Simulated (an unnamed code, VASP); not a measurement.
# HfS2 in two plane-wave programs

One calculation is typed for both programs; each brings its own data sets. How far apart do they land? The structure shown is the start of the unnamed-code relaxation below; VASP solves that cell, so the two are compared at the walk's first step.

Main program and level: unnamed code; plane waves, with VASP 6.6.1 beside it; LDA.

## Step 1: Starting point

Symmetry: P-3m1, No. 164, trigonal system. Conventional cell: a = 3.574 Å, b = 3.574 Å, c = 5.708 Å, α = 90.00°, β = 90.00°, γ = 120.00°. Nearest to Hf lie 6 S at 2.52 Å. Nearest to S lie 3 Hf at 2.52 Å. Farther neighbours and most contacts between anions are not listed.

## Step 2: unnamed code: relaxation, LDA

The unnamed code runs on its PAW soft_1 files.

The two programs are compared at the cell with which this relaxation starts, whose forces are those of its first step.

The input, input.yaml:

```yaml
crystal:
  lattice:
    - [3.5743217883, 0.0, 0.0]
    - [-1.7871608942, 3.09545347, 0.0]
    - [0.0, 0.0, 5.7084753835]
  atoms:
    - { symbol: Hf, position: [0.0, 0.0, 0.0] }
    - { symbol: S, position: [0.6666666667, 0.3333333333, 0.7454723237] }
    - { symbol: S, position: [0.3333333333, 0.6666666667, 0.2545276763] }
kpoints:
  mp_grid: { grid: [9, 9, 6] }
hamiltonian:
  xc: lda
  pseudopotentials: { kind: paw, paw: { folder: soft_1 }, xc_functional: pbe }
scf:
  occupations: { method: fixed }
  lower_state_search: "off"
output:
  forces: true
  stress: true
  eigenvalues: true
relax:
  adjacent_minimum: "off"
  f_tol: 0.001
  max_steps: 60
  cell: { stress_tol: 0.01, fix: [volume] }
```

Run with:

```
$ dft run input.yaml --threads 18 --pin off --max-ram 92160MiB --backend cuda --events-out ev --progress --plain --runs-dir out --max-vram 78GiB
```

Numbers of over 12 decimals in the logs are rounded to 6 here.

The program printed:

```text
Engine: dft, aarch64-unknown-linux-gnu
Pseudopotentials: kind: paw
Pseudopotential: Hf, paw, valence charge 26, recommended cutoff 420 eV (normal), soft_1/Hf.paw
Pseudopotential: S, paw, valence charge 6, recommended cutoff 420 eV (normal), soft_1/S.paw
Functional definition: SPW92
  exchange = slater_x
  correlation = pw_c
[...]
Crystal: 3 atoms, lattice volume = 63.159 Å³
Basis set: ecut = 420 eV, 1225 PW (Γ)
Bands: 23, of which v1, the nominal top of the filled ones, is band 19 counted from 1 (18 counted from 0)
Symmetry: 12 space group operations
Space group: P-3m1 (ITA 164), of the structure as read, at distance tolerance 4.0e-5 Å
k-points: 62 of 486
Non-local potential: Hf, projectors of the file, l = 0: 3, l = 1: 2, l = 2: 2, l = 3: 3
Non-local potential: S, projectors of the file, l = 0: 2, l = 1: 2, l = 2: 1
PAW form: soft (Blöchl's): semilocal exchange-correlation on the pseudo side does not see the compensation charge
PAW frozen core: Hf, regenerated for the run's functional, and the local potential with it (the file was generated under x = pbe(κ = 0.804, μ = 0.219515), c = pbe(β = 0.066725))
PAW frozen core: S, regenerated for the run's functional, and the local potential with it (the file was generated under x = pbe(κ = 0.804, μ = 0.219515), c = pbe(β = 0.066725))
PAW one-centre angular grid: Hf, 590 points (default); XC on 64 Gauss nodes
PAW one-centre angular grid: S, 110 points (default); XC on 64 Gauss nodes
Initial density: superposition of atomic densities (chi_scale 0.1, normalization cell, long waves kept (reshape's long-wave potential 0.06 eV rms))
Initial wavefunctions: pseudopotential atomic-orbital guess
[...]
Functional: x = slater, c = lda
SCF iter   1: F=—  HF=-17223.293050 eV  |F-HF|=—  |Δ(HF+E_count)|=         —  Δρ=6.72e-2  dr2=9.21e0  ethr=3.10e-3  ⟨swp⟩=4.1  Hψ=5717  notcnv=0  defer=117
preconditioner: auto → Resta (q_TF=auto, 2.507 Å⁻¹)  ε∞=5.3  [insulator: Δε(μ)=0.036 eV  Ē_g=12.408 eV  n_scr=22 (ndim 8)  ℏωp=25.6 eV  f_vac=0.012  ε∞_Penn≈5.3]
SCF iter   2: F=—  HF=-17221.567929 eV  |F-HF|=—  |Δ(HF+E_count)|=    1.73e0  Δρ=2.41e-2  dr2=6.44e-1  ethr=3.10e-3  ⟨swp⟩=3.0  Hψ=3395  notcnv=0  defer=101
[...]
SCF iter   9: F=-17221.308377 eV  HF=-17221.308377 eV  |F-HF|=1.24e-8  |Δ(HF+E_count)|=   1.42e-7  Δρ=5.88e-6  dr2=3.00e-8  ethr=2.63e-10  ⟨swp⟩=9.0  Hψ=8675  notcnv=0
SCF 1 converged in 9 iterations: F = -17221.308377 eV  dr2 = 3.00e-8
  greatest PAW one-centre occupation: 0.998 electrons in one spin orbital (limit 2), on the Hf atom at site 0 (counted from 0), in its partial waves of l = 3
relax step   1: F+E_penalty+E_count = -17221.30837687 eV  Δ(F+E_penalty+E_count) = +0.000e0 eV  max|allowed force component| = 1.831e-1 eV/Å  Δτ_max = 0.0000 Å  P = -1.592 GPa  Ω = 63.159 Å³  fix = [volume]  reactions: volume -1.592 GPa  (9 SCF iters, dr2 threshold 1.00e-7 eV, accepted)
[...]
relax step   2: F+E_penalty+E_count = -17221.30937616 eV  Δ(F+E_penalty+E_count) = -9.993e-4 eV  max|allowed force component| = 1.733e-1 eV/Å  Δτ_max = 0.0307 Å  P = +0.426 GPa  Ω = 63.159 Å³  energy of the carried Pulay correction = +1.206e-17 eV  fix = [volume]  reactions: volume +0.426 GPa  (6 SCF iters, dr2 threshold 3.00e-7 eV, accepted)
[...]
relax step   3: F+E_penalty+E_count = -17221.31169668 eV  Δ(F+E_penalty+E_count) = -2.321e-3 eV  max|allowed force component| = 4.856e-3 eV/Å  Δτ_max = 0.0136 Å  P = -0.457 GPa  Ω = 63.159 Å³  fix = [volume]  reactions: volume -0.457 GPa  (5 SCF iters, dr2 threshold 3.00e-7 eV, accepted)
[...]
relax step   4: F+E_penalty+E_count = -17221.31170255 eV  Δ(F+E_penalty+E_count) = -5.871e-6 eV  max|allowed force component| = 8.767e-5 eV/Å  Δτ_max = 0.0001 Å  P = -0.452 GPa  Ω = 63.159 Å³  fix = [volume]  reactions: volume -0.452 GPa  (5 SCF iters, dr2 threshold 4.00e-9 eV, accepted)
[...]
relax step   5: F+E_penalty+E_count = -17221.31170370 eV  Δ(F+E_penalty+E_count) = -1.156e-6 eV  max|allowed force component| = 1.143e-4 eV/Å  Δτ_max = 0.0000 Å  P = -0.451 GPa  Ω = 63.159 Å³  fix = [volume]  reactions: volume -0.451 GPa  stress off target by 4.69e-3 GPa on what of the cell is left free  SCF on the basis re-selected at this cell (its energy is not comparable with the rows above)  (8 SCF iters)
basis re-selected at this cell: Δ(F+E_penalty+E_count) = -1.156e-6 eV, ΔP = +0.001 GPa vs the last step (what re-selecting the basis moved, of the pressure what is left beyond the Pulay correction that the steps carried, after the strain that the cell walked since its last selection, with what the two solves' SCF thresholds leave and, on support functions, any second-order correction that the steps lacked; it is no m [...]
SCF converged after 8 iterations
Free energy (F): -17221.311704 eV
Harris-Foulkes:  -17221.311704 eV  (|F-HF|=0.00e0)
Internal energy: -17221.311704 eV  (E = F + TS)
E sigma→0 (E₀):  -17221.311704 eV
Fermi energy:    9.210460 eV
--- Per-component energies (eV) ---
  E_band       = -207.255239
  E_kinetic    = 620.040238
  E_local      = -9284.905025  (includes V_loc(G=0)·N_el)
  E_nonlocal   = 146.206009
  E_hartree    = 4410.690840
  E_xc         = -441.083995
  E_vxc        = -421.244917  (∫ρ·V_xc dr)
  E_paw        = -8609.154610  (= ΣΔE_a)
  E_vpaw       = -88.733305  (= ΣTr[D̂ρ^β])
  E_aug_tail   = 0.000099  (compensation charges beyond the density's cutoff)
  E_ewald      = -4065.868743
  E_core_change = 2.763483  (= ΣΔE_core)
  E_smearing   = -0.000000  (= −TS)
  E_closure    = 0.000000  (closes the sum)
  Σ components = -17221.311704   (vs F -17221.311704, Δ=0.00e0)
--- Forces (eV/Å), atoms counted from 1 ---
  atom   1  Hf     0.00000000    -0.00000000     0.00000000
  atom   2  S     -0.00000000    -0.00000000    -0.00011433
  atom   3  S      0.00000000     0.00000000     0.00011433
  max |Σ_I F_I| component: 9.25e-18 eV/Å
--- Stress (GPa, compression-positive) ---
       -0.453143      -0.000000      -0.000000
       -0.000000      -0.453143      -0.000000
       -0.000000      -0.000000      -0.446110
  P = ⅓ Tr σ = -0.4508 GPa (-4.508 kbar)
--- Band table (eV; the first three rows and the last of 62) ---
  k-point 0: bands = [... 15 lower, 6.2055, 9.0926, 9.0926, 9.2105, 10.9274, 10.9274, 11.4759, 14.4287]
  k-point 1: bands = [... 15 lower, 6.2185, 8.6624, 9.0453, 9.0453, 10.9129, 10.9129, 11.6536, 14.5617]
  k-point 2: bands = [... 15 lower, 6.2454, 7.6251, 8.9529, 8.9529, 10.8833, 10.8833, 11.8212, 14.8505]
  k-point 61: bands = [... 15 lower, 5.2304, 6.6633, 7.1828, 7.1828, 11.8124, 12.2717, 12.2717, 15.4934]
--- Relaxed structure (4 steps of the walk, 4 accepted, 1 SCFs on fresh bases) ---
  F+E_penalty+E_count = -17221.31170370 eV   max|allowed force component| = 1.143e-4 eV/Å   (the final SCF, on the basis selected at the relaxed cell)
  cell:  # Å, volume = 63.1594 Å³
    - [3.564544, 2.8788482196448588e-11, -1.814266905511428e-19]
    - [-1.782272, 3.086985, -1.814266905510526e-19]
    - [-2.897528141678071e-19, -5.018665957838994e-19, 5.739837]
  atoms:
    - { symbol: Hf, position: [0, 0, 0] }
    - { symbol: S, position: [0.666667, 0.333333, 0.748481] }
    - { symbol: S, position: [0.333333, 0.666667, 0.251519] }
```

Run time: 7.1 s. Hardware: 1 × NVIDIA GB200 (shared by up to 2 runs) with 18 threads of Arm Neoverse V2, shared host; peak memory 1.1 GiB.

## Step 3: VASP: single point, LDA, start cell, pair 1

The same cell, functional (in two slightly different forms) and mesh now go to VASP, with its own data sets.

Lines of VASP's logs that name or quote its potential files are left out.

The input, INCAR:

```
SYSTEM = HfS2
PREC = Accurate
ENCUT = 400
EDIFF = 1E-06
NELM = 120
ISMEAR = 0
SIGMA = 0.01
LREAL = .FALSE.
ALGO = Normal
GGA = PW92
NBANDS = 17
LASPH = .TRUE.
LORBIT = 11
LWAVE = .FALSE.
LCHARG = .FALSE.
ISIF = 2
GGA_COMPAT = .FALSE.
EFERMI = MIDGAP
KPAR = 2
```

The input, POSCAR:

```
HfS2
1.0
    3.5743220000      0.0000000000      0.0000000000
   -1.7871610000      3.0954530000      0.0000000000
    0.0000000000      0.0000000000      5.7084750000
Hf S
1 2
Direct
    0.0000000000      0.0000000000      0.0000000000
    0.6666666667      0.3333333333      0.7454723021
    0.3333333333      0.6666666667      0.2545276979
```

The input, KPOINTS:

```
Automatic mesh
0
Gamma
9 9 6
0 0 0
```

Potentials, in the order of the species: Hf_pv and S (LDA family, release 64).

Run with:

```
$ mpirun -np 2 vasp_std
```

The program printed:

```text
[banner, memory and clock lines left out]
running    2 mpi-ranks, on    1 nodes
 distrk:  each k-point on    1 cores,    2 groups
 distr:  one band on    1 cores,    1 groups

 POSCAR found type information on POSCAR HfS
 POSCAR found :  2 types and       3 ions
|                                                                             |
|               ----> ADVICE to this user running VASP <----                  |
|                                                                             |
|     You enforced a specific xc type in the INCAR file but a different       |
|     [... a line on the potential file left out ...]
|     I HOPE YOU KNOW WHAT YOU ARE DOING!                                     |
|                                                                             |

 LDA part: xc-table for (Slater(with rela. corr.)+PW92), standard interpolation
 POSCAR, INCAR and KPOINTS ok, starting setup
 FFT: planning ... GRIDC
 FFT: planning ... GRID_SOFT
 FFT: planning ... GRID
 WAVECAR not read
 entering main loop
       N       E                     dE             d eps       ncg     rms          rms(c)
DAV:   1     0.752854846393E+02    0.75285E+02   -0.96363E+03  2108   0.941E+02
DAV:   2    -0.223976464477E+02   -0.97683E+02   -0.94933E+02  2822   0.219E+02
DAV:   3    -0.265337482195E+02   -0.41361E+01   -0.41251E+01  2800   0.408E+01
DAV:   4    -0.265798345043E+02   -0.46086E-01   -0.46066E-01  2971   0.500E+00
DAV:   5    -0.265807024839E+02   -0.86798E-03   -0.86785E-03  2890   0.632E-01    0.531E+01
DAV:   6    -0.249959757640E+02    0.15847E+01   -0.45866E+00  2457   0.102E+01    0.387E+01
DAV:   7    -0.249149790920E+02    0.80997E-01   -0.14755E+00  2826   0.701E+00    0.300E+00
DAV:   8    -0.248674489935E+02    0.47530E-01   -0.19375E-01  2578   0.263E+00    0.184E+00
DAV:   9    -0.248633411951E+02    0.41078E-02   -0.33346E-02  2742   0.105E+00    0.593E-01
DAV:  10    -0.248635125244E+02   -0.17133E-03   -0.31075E-03  2515   0.311E-01    0.255E-01
DAV:  11    -0.248635510007E+02   -0.38476E-04   -0.20794E-04  2920   0.925E-02    0.379E-01
DAV:  12    -0.248635077977E+02    0.43203E-04   -0.14553E-04  2459   0.688E-02    0.281E-02
DAV:  13    -0.248635086916E+02   -0.89396E-06   -0.11259E-05  2775   0.205E-02    0.598E-03
DAV:  14    -0.248635086925E+02   -0.87948E-09   -0.19149E-07  1347   0.322E-03
   1 F= -.24863509E+02 E0= -.24863509E+02  d E =0.000000E+00
```

From OUTCAR (step 3):

```text
ion  position               nearest neighbor table
   1  0.000  0.000  0.000-   3 2.52   2 2.52   3 2.52   2 2.52   2 2.52   3 2.52
   2  0.667  0.333  0.745-   1 2.52   1 2.52   1 2.52
   3  0.333  0.667  0.255-   1 2.52   1 2.52   1 2.52

  LATTYP: Found a hexagonal cell.
 ALAT       =     3.5743220000
 C/A-ratio  =     1.5970791104

 Subroutine GETGRP returns: Found 12 space group operations
 (whereof 12 operations were pure point group operations)

The static configuration has the point symmetry D_3d.

 Found     62 irreducible k-points:

   k-points           NKPTS =     62   k-points in BZ     NKDIM =     62   number of bands    NBANDS=     17

   dimension x,y,z NGX =    24 NGY =   24 NGZ =   40
   dimension x,y,z NGXF=    48 NGYF=   48 NGZF=   80

   ENCUT  =  400.0 eV  29.40 Ry    5.42 a.u.   5.83  5.83  9.31*2*pi/ulx,y,z

   NELECT =      22.0000    total number of electrons

 k-points in reciprocal lattice and weights: Automatic mesh
   0.00000000  0.00000000  0.00000000       0.002
   0.11111111  0.00000000  0.00000000       0.012
   0.22222222 -0.00000000  0.00000000       0.012
   0.33333333 -0.00000000  0.00000000       0.012
   0.44444444 -0.00000000  0.00000000       0.012
   0.11111111  0.11111111  0.00000000       0.012
   0.22222222  0.11111111  0.00000000       0.025
   0.33333333  0.11111111  0.00000000       0.025
   0.44444444  0.11111111  0.00000000       0.012
[...]
0.33333333  0.22222222  0.50000000       0.025
   0.33333333  0.33333333  0.50000000       0.004

 average (electrostatic) potential at core
       1 -38.8540       2 -87.2799       3 -87.2799

 E-fermi :   4.2344

 k-point     1 :       0.0000    0.0000    0.0000
  band No.  band energies     occupation
    ...
      7       0.9162      2.00000
      8       0.9162      2.00000
      9       3.7308      2.00000
     10       3.7308      2.00000
     11       3.9003      2.00000
     12       5.5923      0.00000
     13       5.5923      0.00000
     14       6.1118      0.00000
     15       9.0096      0.00000
     16       9.0098      0.00000
    ...

 k-point     2 :       0.1111    0.0000    0.0000
  band No.  band energies     occupation
    ...
      7       0.7484      2.00000
      8       0.9959      2.00000
      9       2.7931      2.00000
     10       3.3513      2.00000
     11       3.8550      2.00000
     12       5.5801      0.00000
     13       6.0250      0.00000
     14       6.3499      0.00000
     15       8.6565      0.00000
     16       9.0202      0.00000
    ...

 k-point     3 :       0.2222   -0.0000    0.0000
  band No.  band energies     occupation
    ...
      7       0.4763      2.00000
      8       1.1653      2.00000
      9       1.2590      2.00000
     10       2.7847      2.00000
     11       3.3913      2.00000
     12       5.2469      0.00000
     13       6.7036      0.00000
     14       6.8884      0.00000
     15       9.0952      0.00000
     16       9.2721      0.00000
    ...

  Total       -0.7941244     -0.7941241     -0.7377284      0.0000000      0.0000000     -0.0000000
  in kB      -20.1447156    -20.1447071    -18.7141060      0.0000000      0.0000000     -0.0000000
  external PRESSURE =     -19.6678429 kB  Pullay stress =       0.0000000 kB

  energy-cutoff  :      400.00
  volume of cell :       63.16
      direct lattice vectors                 reciprocal lattice vectors
     3.574322000  0.000000000  0.000000000     0.279773339  0.161527247  0.000000000
    -1.787161000  3.095453000  0.000000000     0.000000000  0.323054493  0.000000000
     0.000000000  0.000000000  5.708475000     0.000000000  0.000000000  0.175178134

 POSITION                                       TOTAL-FORCE (eV/Angst)
 -----------------------------------------------------------------------------------
      0.00000      0.00000      0.00000         0.000000     -0.000000      0.000000
      1.78716      1.03182      4.25551         0.000000     -0.000000      0.231284
     -0.00000      2.06364      1.45297        -0.000000      0.000000     -0.231284
 -----------------------------------------------------------------------------------
    total drift:                                0.000000     -0.000000     -0.000000

  FREE ENERGIE OF THE ION-ELECTRON SYSTEM (eV)
  ---------------------------------------------------
  free  energy   TOTEN  =       -24.8635086925 eV

  energy  without entropy=      -24.8635086925  energy(sigma->0) =      -24.86350869

 total charge
# of ion       s       p       d       tot
------------------------------------------
    1        0.319   6.556   1.524   8.398
    2        1.343   2.413   0.000   3.756
    3        1.343   2.413   0.000   3.756
--------------------------------------------------
tot          3.004  11.382   1.524  15.910

[... 3 further parts left out ...]
```

Harder data sets than Hf_pv exist (the GW ones), and pressures, volumes and forces can shift noticeably with them.

## Step 4: Differences

Known differences besides the potentials themselves: fixed occupations in the unnamed code, narrow Gaussian smearing in VASP; the data sets hold 38 valence electrons in the unnamed code (on its PAW soft_1 files) and 22 in VASP; the cutoff is 420 eV in the unnamed code and 400 eV in VASP; VASP's log shows a relativistic correction to its local exchange, the unnamed code's none. Total energies have different zeros and are not compared.

Forces (eV/Å; atoms numbered as in POSCAR):

```tsv
atom	unnamed code x, y, z	VASP x, y, z
Hf1	0.000, 0.000, 0.000	0.000, 0.000, 0.000
S2	0.000, 0.000, 0.183	0.000, 0.000, 0.231
S3	0.000, 0.000, -0.183	0.000, 0.000, -0.231
```

The forces differ by 23 meV/Å r.m.s., which is 20.8 % of the r.m.s. force of 0.109 eV/Å (both taken over all components).

## Step 5: What the set-up changes

Further runs change the set-up of one program: the unnamed code's method, potentials or start, or VASP's data sets, cutoff or form of LDA. The table gives that difference for each run.

```tsv
run	r.m.s. force difference (meV/Å)
as above	23
VASP with the data sets Hf_sv and S and a cutoff of 520 eV	15
```

## Step 6: unnamed code: relaxation, LDA

The two programs are compared at the cell with which this relaxation starts, whose forces are those of its first step. The cell compared in this pair holds 64.09 Å³, against 63.16 Å³ for the pair before.

The structure compared here is the start of the unnamed-code relaxation; VASP solves that cell, so the two are compared at the walk's first step.

Edit input.yaml of step 2 so:

```diff
@@ -2,5 +2,5 @@
   lattice:
-    - [3.5743217883, 0.0, 0.0]
-    - [-1.7871608942, 3.09545347, 0.0]
-    - [0.0, 0.0, 5.7084753835]
+    - [3.5918432535, 0.0, 0.0]
+    - [-1.7959216268, 3.110627504, 0.0]
+    - [0.0, 0.0, 5.7364585532]
   atoms:
```

Run with:

```
$ dft run input.yaml --threads 18 --pin off --max-ram 92160MiB --backend cuda --events-out ev --progress --plain --runs-dir out --max-vram 78GiB
```

The program printed:

```text
[...]
Crystal: 3 atoms, lattice volume = 64.093 Å³
Basis set: ecut = 420 eV, 1243 PW (Γ)
Bands: 23, of which v1, the nominal top of the filled ones, is band 19 counted from 1 (18 counted from 0)
Symmetry: 12 space group operations
[...]
k-points: 62 of 486
[...]
cell:  # Å, volume = 64.0928 Å³
    - [3.571160, 2.8701309155267722e-11, 2.0002010630963283e-18]
    - [-1.785580, 3.092715, -6.6673368770290125e-19]
    - [3.1944797382833037e-18, 6.147779122919079e-19, 5.803099]
  atoms:
    - { symbol: Hf, position: [0, 0, 1.0206108310772624e-18] }
    - { symbol: S, position: [0.666667, 0.333333, 0.751545] }
    - { symbol: S, position: [0.333333, 0.666667, 0.248455] }
[key lines of the parts left out:]
SCF converged after 8 iterations
Free energy (F): -17221.308006 eV
Fermi energy:    8.917009 eV
P = ⅓ Tr σ = -0.8093 GPa (-8.093 kbar)
```

It took 7.1 s on 1 × NVIDIA GB200 (shared by up to 2 runs) with 18 threads of Arm Neoverse V2, shared host; peak memory 1.1 GiB.

(Part 1 of 2 ends here.)

[Lines on the potential files, build, host, timing and source positions are cut from VASP's logs without a mark.]

[Logs are printed without paths, hosts, clocks, repeated set-up lines and the standing remarks that a program may print on its own settings, such as how far it seeks lower states.]

[Hosts, paths, dates, database ids (printed as entryN), source tags and the programs' standing remarks are cut or masked in the printed files.]

[VASP runs that did not converge can be left out without a line of their own.]
